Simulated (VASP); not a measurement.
# TaAgO3 (R-3c) in VASP: further runs, part 2 of 2

VASP 6.6.1. The steps go on from the part before.

**3. Relaxation of cell and atoms, PBE, target pressure 20 GPa, at which the enthalpy is minimised**

This run uses another cell than the first one, of 11.84 Å³/atom, 1.043 times its volume.

File INCAR:

```
SYSTEM = TaAgO3
PREC     = Accurate       ! precision mode
ENCUT    = 600            ! plane-wave cutoff, eV
EDIFF    = 1E-7           ! SCF threshold, eV
ISMEAR   = -1             ! smearing method
SIGMA    = 0.1            ! smearing width, eV
LREAL    = .False.        ! projectors in reciprocal space
LASPH    = .True.         ! aspherical terms in the spheres
NELM     = 80             ! most SCF steps
ALGO     = Normal         ! electronic algorithm
ISIF     = 3              ! what is computed and relaxed
LWAVE    = .False.        ! write WAVECAR
LCHARG   = .False.        ! write CHGCAR
GGA      = PE             ! functional
IBRION   = 2              ! ionic algorithm
NSW      = 100            ! ionic steps
EDIFFG   = -0.01          ! ionic threshold
PSTRESS  = 200.0
```

File KPOINTS:

```
regular mesh
0
Gamma
  5 5 5
  0 0 0
```

File POSCAR:

```
TaAgO3
1.0
    5.4876610000      0.0000000000      0.0000000000
   -2.7438300000      4.7524580000      0.0000000000
    0.0000000000     -3.1683020000      4.5385250000
Ta O Ag
2 6 2
Direct
    0.0000000000      0.0000000000      0.0000000000
    0.5000000000      1.0000000000      0.5000000000
    0.8108000000      0.5117000000      0.7530000000
    0.2413000000      0.0521000000      0.7530000000
    0.7009000000      0.9422000000      0.7530000000
    0.7413000000      0.9422000000      0.2530000000
    0.2009000000      0.5117000000      0.2530000000
    0.3108000000      0.0521000000      0.2530000000
    0.2492000000      0.4984000000      0.7476000000
    0.7492000000      0.4984000000      0.2476000000
```

Potentials or basis: VASP PAW PBE potentials, release 64 (Ta_pv, O, Ag).

Started as:

```console
> cat potpaw_PBE.64/Ta_pv/POTCAR potpaw_PBE.64/O/POTCAR potpaw_PBE.64/Ag/POTCAR > POTCAR
> mpirun -np 1 vasp_std > vasp.out
```

OUTCAR:

```text
SYSTEM = TaAgO3
   PREC = Accurate
   ENCUT = 600
   EDIFF = 1E-7
   ISMEAR = -1
   LREAL = .False.
   LASPH = .True.
   NELM = 80
   ISIF = 3
   GGA = PE
   IBRION = 2
   NSW = 100
   EDIFFG = -0.01
   PSTRESS = 200.0

 ion  position               nearest neighbor table
   1  0.000  0.000  0.000-   5 1.93   4 1.93   3 1.93   8 2.02   6 2.02   7 2.02  10 3.36  10 3.36
                            10 3.36   9 3.37   9 3.37   9 3.37   9 3.39  10 3.41
   2  0.500  0.000  0.500-   6 1.93   8 1.93   7 1.93   4 2.02   5 2.02   3 2.02   9 3.36   9 3.36
                             9 3.36  10 3.37  10 3.37  10 3.37  10 3.39   9 3.41
   3  0.811  0.512  0.753-   1 1.93   2 2.02   9 2.44  10 2.78
   4  0.241  0.052  0.753-   1 1.93   2 2.02   9 2.44  10 2.78
   5  0.701  0.942  0.753-   1 1.93   2 2.02   9 2.44  10 2.78
   6  0.741  0.942  0.253-   2 1.93   1 2.02  10 2.44   9 2.78
   7  0.201  0.512  0.253-   2 1.93   1 2.02  10 2.44   9 2.78
   8  0.311  0.052  0.253-   2 1.93   1 2.02  10 2.44   9 2.78
   9  0.249  0.498  0.748-   3 2.44   4 2.44   5 2.44   7 2.78   6 2.78   8 2.78   2 3.36   2 3.36
                             2 3.36   1 3.37   1 3.37   1 3.37   1 3.39   2 3.41
  10  0.749  0.498  0.248-   7 2.44   6 2.44   8 2.44   3 2.78   5 2.78   4 2.78   1 3.36   1 3.36
                             1 3.36   2 3.37   2 3.37   2 3.37   2 3.39   1 3.41

  LATTYP: Found a trigonal (rhomboedric) cell.
 ALAT       =     5.5350109972
 COS(alpha) =     0.5085175229

[... 195 lines left out ...]

------------------------ aborting loop because EDIFF is reached ----------------------------------------

  FORCE on cell =-STRESS in cart. coord.  units (eV):
  Direction    XX          YY          ZZ          XY          YZ          ZX
  --------------------------------------------------------------------------------------
  -------------------------------------------------------------------------------------
  Total        9.7669646      9.7669818      9.8812355      0.0000010      0.0000073      0.0000007
  in kB      132.2056157    132.2058475    133.7523860      0.0000139      0.0000982      0.0000098
  external PRESSURE =     -67.2787169 kB  Pullay stress =     200.0000000 kB
[... 121 lines left out ...]
  energy  without entropy=      -77.9985313368  energy(sigma->0) =      -77.99854704

  enthalpy is  TOTEN    =       -63.7788487159 eV   P V=       14.2197140320

[... ionic steps 4 to 23 ...]

--------------------------------------- Ionic step       24  -------------------------------------------

 number of electron      80.0000003 magnetization

------------------------ aborting loop because EDIFF is reached ----------------------------------------
[... 87 lines left out ...]
--------------------------------------- Ionic step       26  -------------------------------------------

 number of electron      80.0000003 magnetization

 Free energy of the ion-electron system (eV)
  ---------------------------------------------------
  ext. energy  EPLUGINS =         0.00000000
  ---------------------------------------------------
  free energy    TOTEN  =       -78.11847046 eV

  energy without entropy =      -78.11838735  energy(sigma->0) =      -78.11842891

 E-fermi :   5.9387     XC(G=0): -11.9899

 val. band max:        4.9161224682   @ k =   0.4000  -0.0000   0.2000
 cond. band min:       6.7533350771   @ k =   0.0000   0.4000   0.0000
 fundamental gap:      1.8372126089
 Fermi energy:         5.9387259554

 k-point     1 :       0.0000    0.0000    0.0000
  band No.  band energies     occupation
      1     -30.0021      2.00000
      2     -30.0020      2.00000
      3     -29.9903      2.00000
      4     -29.8844      2.00000
      5     -29.8843      2.00000
      6     -29.8709      2.00000
[... 999 lines left out ...]
  energy  without entropy=      -78.1183873500  energy(sigma->0) =      -78.11842891

  enthalpy is  TOTEN    =       -63.9471890946 eV   P V=       14.1712813694

 reached required accuracy - stopping structural energy minimisation
```

OSZICAR:

```text
N       E                     dE             d eps       ncg     rms          rms(c)
DAV:   1     0.803978382215E+03    0.80398E+03   -0.47515E+04  1824   0.190E+03
DAV:   2    -0.296857531260E+02   -0.83366E+03   -0.79596E+03  2048   0.488E+02
DAV:   3    -0.934863773105E+02   -0.63801E+02   -0.63103E+02  2128   0.135E+02
DAV:   4    -0.946337670152E+02   -0.11474E+01   -0.11435E+01  2088   0.192E+01
[... 250 lines left out ...]
DAV:   2    -0.781184742151E+02   -0.28327E-04   -0.45696E-04  1840   0.115E-01    0.183E-02
DAV:   3    -0.781184717454E+02    0.24697E-05   -0.75336E-06  2248   0.167E-02    0.811E-03
DAV:   4    -0.781184706900E+02    0.10554E-05   -0.15389E-06  1968   0.766E-03    0.179E-03
DAV:   5    -0.781184705490E+02    0.14104E-06   -0.18963E-07  1192   0.249E-03    0.971E-04
DAV:   6    -0.781184704640E+02    0.84951E-07   -0.23639E-08   912   0.922E-04
  26 F= -.63947189E+02 E0= -.63947148E+02  d E =-.283858E-04
```

Wall time 27 min (1 thread of Intel Xeon Platinum 8488C (Sapphire Rapids), shared host); peak memory 0.42 GiB.

What came out:

| Quantity | Value |
| --- | --- |
| Free energy | -78.1185 eV |
| Relaxed volume | 11.35 Å³/atom |
| Relaxed cell | a = 5.407 Å, b = 5.407 Å, c = 5.464 Å, α = 119.66°, β = 90.00°, γ = 120.00° |
| Space group after relaxing (to 0.05 Å) | R-3c (No. 167) |
| Energy change on relaxing (the enthalpy is what falls) | +25.6 meV/atom |
| Ionic steps | 26 |
| Pressure after relaxing | 20.0 GPa |
| Largest force after relaxing | 0.007 eV/Å |
| Band gap on the k mesh | 1.84 eV, indirect (least direct gap 1.97 eV) |

Forces on the atoms (eV/Å):
```
Ta   0.000  0.000 -0.007
Ta   0.000  0.000 -0.007
O    0.000 -0.004  0.002
O    0.004  0.002  0.002
O   -0.003  0.002  0.002
O    0.003  0.002  0.002
O    0.000 -0.004  0.002
O   -0.004  0.002  0.002
Ag   0.000  0.000  0.002
Ag   0.000  0.000  0.002
```

The path:
```
step  energy change (eV)  largest force (eV/Å)  pressure (GPa)  volume (Å³)
   1              0.0000                0.9474           13.27       118.36
   2              1.0206                0.5576           34.30       110.05
   3              0.3757                0.6019           23.18       113.91
   4              0.1533                0.4550           19.16       115.24
   5              0.1890                0.3486           20.00       114.90
   6              0.1337                0.2733           18.85       115.10
   7              0.0186                0.0990           15.50       115.73
   8              0.0488                0.1009           16.10       115.40
   9              0.1493                0.1207           17.90       114.45
  10              0.4004                0.2229           21.76       112.54
  11              0.2172                0.1430           19.03       113.87
  12              0.2218                0.1447           19.10       113.84
  13              0.2289                0.1204           19.33       113.77
  14              0.2526                0.0503           20.06       113.56
  15              0.2580                0.0391           20.22       113.51
  16              0.2511                0.0292           20.07       113.57
  17              0.2384                0.0137           19.80       113.67
  18              0.2411                0.0163           19.86       113.64
  19              0.2450                0.0142           19.93       113.61
  20              0.2509                0.0207           20.04       113.57
  21              0.2531                0.0232           20.08       113.55
  22              0.2517                0.0218           20.03       113.56
  23              0.2483                0.0182           19.89       113.58
  24              0.2568                0.0111           20.04       113.52
  25              0.2574                0.0106           20.05       113.51
  26              0.2558                0.0070           20.01       113.52
```

Final structure:
```yaml
crystal:
  lattice:
    - [5.40689, 0.00000, 0.00000]
    - [-2.70344, 4.68252, 0.00001]
    - [0.00000, -3.12167, 4.48396]
  atoms:
    - { symbol: Ta, position: [0.00099, 0.00198, 0.00297] }
    - { symbol: Ta, position: [0.50099, 0.00198, 0.50297] }
    - { symbol: O, position: [0.82662, 0.50117, 0.75087] }
    - { symbol: O, position: [0.24970, 0.07632, 0.75087] }
    - { symbol: O, position: [0.67455, 0.92425, 0.75087] }
    - { symbol: O, position: [0.74970, 0.92425, 0.25087] }
    - { symbol: O, position: [0.17455, 0.50117, 0.25087] }
    - { symbol: O, position: [0.32662, 0.07632, 0.25087] }
    - { symbol: Ag, position: [0.25034, 0.50068, 0.75103] }
    - { symbol: Ag, position: [0.75034, 0.50068, 0.25103] }
```

Caveat: the cell is relaxed towards a set pressure, so the enthalpy falls and the energy may rise; spin-orbit coupling is left out, which moves the levels of the heavy elements; an odd mesh through Γ misses points on the zone boundary, where band edges often lie.
